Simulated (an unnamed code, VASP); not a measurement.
# FeNi (Tetrataenite) in two plane-wave programs, part 2 of 2

Aim: how closely do two programs agree when they are given the same cell, functional and k mesh? The cell is taken from a series of VASP runs on this material, whose earlier steps may have relaxed, scaled or displaced it; both programs get it as it stands.

VASP 6.6.1 and the unnamed code.

So far: The structure; VASP: relaxation of cell and atoms, PBE.

### Step 3. The unnamed code: relaxation of cell and atoms, PBE

Level of this step: the unnamed code beside VASP: Kohn-Sham DFT, plane waves, PBE (unnamed code).

The unnamed code runs on its default PAW (the set named soft_2) files.

The same cell, functional, mesh and smearing now go to the unnamed code, which takes its cutoff from its data sets.

input.yaml reads:

```yaml
crystal:
  lattice:
    - [2.5108304279, 0.0, 0.0]
    - [0.0, 2.5108304279, 0.0]
    - [0.0, 0.0, 3.5837804309]
  atoms:
    - { symbol: Ni, position: [0.5, 0.5, 0.5], spin: 1.0 }
    - { symbol: Fe, position: [0.0, 0.0, 0.0], spin: 3.0 }
hamiltonian:
  xc: pbe
  pseudopotentials: { kind: paw }
magnetization:
  spin_polarized: true
kpoints:
  mp_grid: { grid: [18, 18, 12] }
scf:
  occupations: { method: methfessel_paxton, width: 0.15 }
relax:
  f_tol: 0.01
  max_steps: 60
  cell: { stress_tol: 0.05 }
output:
  forces: true
  stress: true
```

On the command line:

```console
$ dft run input.yaml --threads 4 --pin off --max-ram 9216MiB --backend cpu --events-out ev --progress --plain --runs-dir out
```

Numbers of over 12 decimals in the logs are rounded to 6 here.

What it wrote:

```text
Engine: dft, aarch64-unknown-linux-gnu
Pseudopotentials: kind: paw
Pseudopotential: Ni, paw, valence charge 18, recommended cutoff 420 eV (normal), Ni.paw
Pseudopotential: Fe, paw, valence charge 16, recommended cutoff 420 eV (normal), Fe.paw
Functional definition: PBE
  parameter kappa = 0.804
  parameter beta = 0.066725
  exchange = pbe_x(kappa = kappa, mu = beta*pi^2/3)
  correlation = pbe_c(beta = beta)
Crystal: 2 atoms, lattice volume = 22.593 Å³
Basis set: ecut = 420 eV, 451 PW (Γ), exchange–correlation on 36×36×48 points (8 copies of the dense FFT grid, shifted against one another)
Bands: 23, of which v1, the nominal top of the filled ones, is band 17 counted from 1 (16 counted from 0)
Symmetry: 16 space group operations
Space group: P4/mmm (ITA 123), of the structure as read, at distance tolerance 2.8e-5 Å
Magnetic group: BNS 123.339 (UNI 999), of the structure as read, at distance tolerance 2.8e-5 Å
k-points: 385 of 3888
Non-local potential: Ni, projectors of the file, l = 0: 3, l = 1: 2, l = 2: 3, l = 3: 1
Non-local potential: Fe, projectors of the file, l = 0: 3, l = 1: 2, l = 2: 3, l = 3: 1
PAW form: soft (Blöchl's): semilocal exchange-correlation on the pseudo side does not see the compensation charge
PAW one-centre angular grid: Ni, 590 points (default); XC on 64 Gauss nodes
PAW one-centre angular grid: Fe, 590 points (default); XC on 64 Gauss nodes
Initial density: superposition of atomic densities (chi_scale 0.1, normalization cell)
Starting moments: Σ|m| = 4 μB on 2 of 2 sites
Initial wavefunctions: pseudopotential atomic-orbital guess
Functional: x = pbe(κ = 0.804, μ = 0.219515), c = pbe(β = 0.066725)
SCF iter   1: F=—  HF=-10319.487418 eV  |F-HF|=—  |Δ(HF+E_count)|=         —  Δρ=6.65e-2 (↑4.35e-2 ↓6.65e-2)  dr2=1.62e0  dr2_m=7.59e-2  M=3.542 μB ∫|m|=3.699 μB  β_m=0.30  ethr=3.10e-3  ⟨swp⟩=4.7  Hψ=63657  notcnv=0
Mixer restart at iter 1: flushing history
preconditioner: auto → none  [metal: Δε(μ)=0.005 eV  Ē_g=8.955 eV  σ=0.150 eV  W_gap=0.02  n_scr=6 (ndim 8)  ℏωp=33.1 eV  f_vac=0.000  D(μ)=1.67/eV (n_scr^D=20)  sad-step TF]
SCF iter   2: F=—  HF=-10319.065095 eV  |F-HF|=—  |Δ(HF+E_count)|=   4.22e-1  Δρ=3.12e-2 (↑1.55e-2 ↓3.12e-2)  dr2=2.31e-1  dr2_m=4.94e-2  M=3.518 μB ∫|m|=3.707 μB  β_m=0.34  ethr=3.10e-3  ⟨swp⟩=2.5  Hψ=31461  notcnv=0  defer=902
SCF iter   3: F=—  HF=-10319.576947 eV  |F-HF|=—  |Δ(HF+E_count)|=         —  Δρ=1.86e-2 (↑1.86e-2 ↓1.52e-2)  dr2=9.70e-2  dr2_m=2.87e-2  M=3.382 μB ∫|m|=3.596 μB  β_m=0.34  ethr=6.81e-4  ⟨swp⟩=2.1  Hψ=27673  notcnv=0  defer=905
Mixer restart at iter 3: flushing history
SCF iter   4: F=—  HF=-10319.897684 eV  |F-HF|=—  |Δ(HF+E_count)|=   3.21e-1  Δρ=3.00e-2 (↑9.66e-3 ↓3.00e-2)  dr2=2.04e-1  dr2_m=3.50e-2  M=3.342 μB ∫|m|=3.573 μB  β_m=0.31  ethr=2.85e-4  ⟨swp⟩=2.3  Hψ=35958  notcnv=0  defer=852
SCF iter   5: F=—  HF=-10320.019196 eV  |F-HF|=—  |Δ(HF+E_count)|=   1.22e-1  Δρ=1.03e-2 (↑8.79e-3 ↓1.03e-2)  dr2=1.02e-2  dr2_m=1.44e-2  M=3.332 μB ∫|m|=3.573 μB  β_m=0.18  ethr=2.85e-4  ⟨swp⟩=2.0  Hψ=27449  notcnv=0  defer=847
SCF iter   6: F=—  HF=-10320.177661 eV  |F-HF|=—  |Δ(HF+E_count)|=   1.58e-1  Δρ=1.01e-2 (↑5.50e-3 ↓1.01e-2)  dr2=1.10e-2  dr2_m=8.95e-3  M=3.309 μB ∫|m|=3.565 μB  β_m=0.19  ethr=3.00e-5  ⟨swp⟩=2.4  Hψ=32343  notcnv=0  defer=849
SCF iter   7: F=—  HF=-10320.291841 eV  |F-HF|=—  |Δ(HF+E_count)|=   1.14e-1  Δρ=4.87e-3 (↑3.37e-3 ↓4.87e-3)  dr2=1.04e-3  dr2_m=3.16e-3  M=3.284 μB ∫|m|=3.555 μB  β_m=0.40  ethr=3.00e-5  ⟨swp⟩=2.0  Hψ=31888  notcnv=0  defer=858
SCF iter   8: F=—  HF=-10320.347512 eV  |F-HF|=—  |Δ(HF+E_count)|=   5.57e-2  Δρ=1.12e-3 (↑4.34e-4 ↓1.12e-3)  dr2=1.71e-4  dr2_m=9.22e-5  M=3.254 μB ∫|m|=3.545 μB  β_m=0.50  ethr=3.06e-6  ⟨swp⟩=2.0  Hψ=33141  notcnv=0  defer=857
SCF iter   9: F=—  HF=-10320.347942 eV  |F-HF|=—  |Δ(HF+E_count)|=   4.30e-4  Δρ=3.32e-4 (↑3.32e-4 ↓1.80e-4)  dr2=1.41e-5  dr2_m=8.25e-6  M=3.252 μB ∫|m|=3.544 μB  β_m=0.75  ethr=5.03e-7  ⟨swp⟩=2.0  Hψ=28425  notcnv=0  defer=852
SCF iter  10: F=—  HF=-10320.340894 eV  |F-HF|=—  |Δ(HF+E_count)|=         —  Δρ=3.78e-4 (↑3.78e-4 ↓1.40e-4)  dr2=4.39e-5  dr2_m=5.41e-6  M=3.249 μB ∫|m|=3.544 μB  β_m=0.75  ethr=4.14e-8  ⟨swp⟩=2.1  Hψ=24896  notcnv=0  defer=852
Mixer restart at iter 10: flushing history
iteration 10: the input's own smearing fills from here on; a Gaussian of 0.15 eV has filled iterations ahead of it
SCF iter  11: F=—  HF=-10320.341151 eV  |F-HF|=—  |Δ(HF+E_count)|=   2.57e-4  S|Δr|=    0.00e0  Δρ=3.24e-3 (↑1.16e-3 ↓3.24e-3)  dr2=4.11e-3  dr2_m=2.27e-4  M=3.250 μB ∫|m|=3.545 μB  β_m=0.26  ethr=4.14e-8  ⟨swp⟩=2.3  Hψ=30659  notcnv=0  defer=853  recentre
SCF iter  12: F=—  HF=-10320.340894 eV  |F-HF|=—  |Δ(HF+E_count)|=   2.57e-4  S|Δr|=    0.00e0  Δρ=3.24e-4 (↑3.24e-4 ↓1.58e-4)  dr2=4.25e-5  dr2_m=2.73e-6  M=3.249 μB ∫|m|=3.544 μB  β_m=0.15  ethr=4.14e-8  ⟨swp⟩=2.2  Hψ=30953  notcnv=0  defer=851
SCF iter  13: F=—  HF=-10320.340891 eV  |F-HF|=—  |Δ(HF+E_count)|=   2.11e-6  S|Δr|=    0.00e0  Δρ=1.43e-4 (↑1.43e-4 ↓1.40e-4)  dr2=3.97e-7  dr2_m=3.74e-6  M=3.249 μB ∫|m|=3.544 μB  β_m=0.27  ethr=4.14e-8  ⟨swp⟩=1.1  Hψ=17296  notcnv=0  defer=849
SCF iter  14: F=—  HF=-10320.340892 eV  |F-HF|=—  |Δ(HF+E_count)|=   7.93e-7  S|Δr|=    0.00e0  Δρ=5.53e-5 (↑4.73e-5 ↓5.53e-5)  dr2=2.43e-7  dr2_m=4.64e-7  M=3.249 μB ∫|m|=3.544 μB  β_m=0.29  ethr=1.17e-9  ⟨swp⟩=2.0  Hψ=26518  notcnv=0  defer=849
SCF iter  15: F=-10320.340892 eV  HF=-10320.340892 eV  |F-HF|=1.86e-8  |Δ(HF+E_count)|=   5.73e-8  S|Δr|=    0.00e0  Δρ=1.73e-5 (↑1.16e-5 ↓1.73e-5)  dr2=2.90e-8  dr2_m=2.54e-8  M=3.249 μB ∫|m|=3.544 μB  ethr=2.94e-10  ⟨swp⟩=3.0  Hψ=62963  notcnv=0
SCF 1 converged in 15 iterations: F = -10320.340892 eV  dr2 = 2.90e-8
  greatest PAW one-centre occupation: 1.002 electrons in one spin orbital (limit 2), on the Fe atom at site 1 (counted from 0), in its partial waves of l = 1
relax step   1: F+E_penalty+E_count = -10320.34089223 eV  Δ(F+E_penalty+E_count) = +0.000e0 eV  max|allowed force component| = 6.212e-30 eV/Å  Δτ_max = 0.0000 Å  P = +0.231 GPa  Ω = 22.593 Å³  (15 SCF iters, dr2 threshold 1.00e-7 eV, accepted)
[...]
relax step   2: F+E_penalty+E_count = -10320.34090281 eV  Δ(F+E_penalty+E_count) = -1.058e-5 eV  max|allowed force component| = 4.771e-28 eV/Å  Δτ_max = 0.0000 Å  P = +0.104 GPa  Ω = 22.608 Å³  energy of the carried Pulay correction = -7.346e-6 eV  (5 SCF iters, dr2 threshold 1.75e-7 eV, accepted)
[...]
relax step   3: F+E_penalty+E_count = -10320.34090208 eV  Δ(F+E_penalty+E_count) = +7.340e-7 eV  max|allowed force component| = 9.861e-30 eV/Å  Δτ_max = 0.0000 Å  P = -0.002 GPa  Ω = 22.621 Å³  energy of the carried Pulay correction = -1.358e-5 eV  (5 SCF iters, dr2 threshold 3.95e-8 eV, accepted)
[...]
relax step   4: F+E_penalty+E_count = -10320.34091532 eV  Δ(F+E_penalty+E_count) = -1.324e-5 eV  max|allowed force component| = 4.802e-29 eV/Å  Δτ_max = 0.0000 Å  P = -0.002 GPa  Ω = 22.621 Å³  stress off target by 1.07e-2 GPa  SCF on the basis re-selected at this cell (its energy is not comparable with the rows above)  (7 SCF iters)
basis re-selected at this cell: Δ(F+E_penalty+E_count) = -1.324e-5 eV, ΔP = +0.000 GPa vs the last step (what re-selecting the basis moved, of the pressure what is left beyond the Pulay correction that the steps carried, after the strain that the cell walked since its last selection, with what the two solves' SCF thresholds leave and, on support functions, any second-order correction that the steps lacked; it is no m [...]
SCF converged after 7 iterations
Stability not checked: this state was not tested for a lower state beside it, because cold or Methfessel-Paxton smearing, or corrected tetrahedra, fill the levels in a way that the test cannot read (fill_not_monotonic; see scf.lower_state_search)
Magnetization: 3.2509 μB (18.6255 up, 15.3745 down)
Absolute magnetization: 3.5470 μB (∫|ρ↑−ρ↓|, with the PAW one-centre terms)
Spin contamination: 0.0827 ħ² per cell (⟨S²⟩ above its minimum at these occupations)
Per-site moments (μB) at R_I (Å): [(0.680414, 1.036364), (2.658921, 1.036364)]
Free energy (F): -10320.340915 eV
Harris-Foulkes:  -10320.340915 eV  (|F-HF|=1.82e-12)
Internal energy: -10320.340646 eV  (E = F + TS)
E sigma→0 (E₀):  -10320.340848 eV
Entropy (-TS):   -0.000269 eV (-0.135 meV/atom)
Fermi energy:    18.143421 eV
--- Per-component energies (eV) ---
  E_band       = -507.145528
  E_kinetic    = 631.102605
  E_local      = -5579.615724  (includes V_loc(G=0)·N_el)
  E_nonlocal   = 854.666831
  E_hartree    = 2335.673773
  E_xc         = -202.409248
  E_vxc        = -260.767519  (∫ρ·V_xc dr)
  E_paw        = -2996.110653  (= ΣΔE_a)
  E_vpaw       = -823.880368  (= ΣTr[D̂ρ^β])
  E_aug_tail   = 0.001107  (compensation charges beyond the density's cutoff)
  E_ewald      = -5363.649337
  E_smearing   = -0.000269  (= −TS)
  E_closure    = 0.000000  (closes the sum)
  Σ components = -10320.340915   (vs F -10320.340915, Δ=0.00e0)
--- Forces (eV/Å), atoms counted from 1 ---
  atom   1  Ni     0.00000000     0.00000000     0.00000000
  atom   2  Fe    -0.00000000     0.00000000     0.00000000
  max |Σ_I F_I| component: 9.33e-29 eV/Å
--- Stress (GPa, compression-positive) ---
        0.002492       0.000000       0.000000
        0.000000       0.002492       0.000000
        0.000000       0.000000      -0.010650
  P = ⅓ Tr σ = -0.0019 GPa (-0.019 kbar)
--- Relaxed structure (3 steps of the walk, 3 accepted, 1 SCFs on fresh bases) ---
  F+E_penalty+E_count = -10320.34091532 eV   max|allowed force component| = 4.802e-29 eV/Å   (the final SCF, on the basis selected at the relaxed cell)
  cell:  # Å, volume = 22.6211 Å³
    - [2.512399, 0.0, 0.0]
    - [0.0, 2.512399, 0.0]
    - [0.0, 0.0, 3.583745]
  atoms:
    - { symbol: Ni, position: [0.5, 0.5, 0.5] }
    - { symbol: Fe, position: [0, 0, 0.0] }
```

Elapsed: 25 s, on 4 threads of Arm Neoverse V1, shared host; peak memory 0.6 GiB.

### Step 4. Differences

Known differences besides the potentials themselves: both relaxations stop at a tolerance, which leaves soft axes loose, and VASP keeps its plane-wave basis; the data sets hold 34 valence electrons in the unnamed code (default PAW (the set named soft_2) files) and 18 in VASP; the cutoff is 420 eV in the unnamed code and 450 eV in VASP; the unnamed code adds a Pulay correction to the stress that steers its cell, VASP none; site moments are counted in spheres of each program's own size. Total energies have different zeros and are not compared.

The two programs side by side:

| quantity | unnamed code | VASP | difference |
| --- | --- | --- | --- |
| volume (Å³) | 22.62 | 22.59 | +0.12 % |
| edge a after relaxation, in the typed setting (Å) | 2.512 | 2.511 | +0.06 % |
| edge c after relaxation, in the typed setting (Å) | 3.584 | 3.584 | +0.00 % |
| total moment (μB) | 3.25 | 3.24 | +0.01 |
| moment on Fe2 (μB) | 2.66 | 2.64 | +0.02 |
| moment on Ni1 (μB) | 0.68 | 0.62 | +0.06 |

The walks stopped with 0.00 GPa left in the unnamed code and -0.02 GPa in VASP; each walk ends within a tolerance, so the volume difference is uncertain by about these residues over the bulk modulus, most in soft cells.

### Step 5. Outcome

- difference in volume (relaxation of cell and atoms, PBE): 0.12 %

What this shows: The difference in volume is 0.12 % (relaxation of cell and atoms, PBE), within the 1.2 % picked in this series as the mark of a large difference, as far as the stopping tolerances let one tell. How closely two codes agree says nothing of how well the functional describes the real material.

[Lines on the potential files, build, host, timing and source positions are cut from VASP's logs without a mark.]

[Logs are printed without paths, hosts, clocks, repeated set-up lines and the standing remarks that a program may print on its own settings, such as how far it seeks lower states.]

[Hosts, paths, dates, database ids (printed as entryN), source tags and the programs' standing remarks are cut or masked in the printed files.]
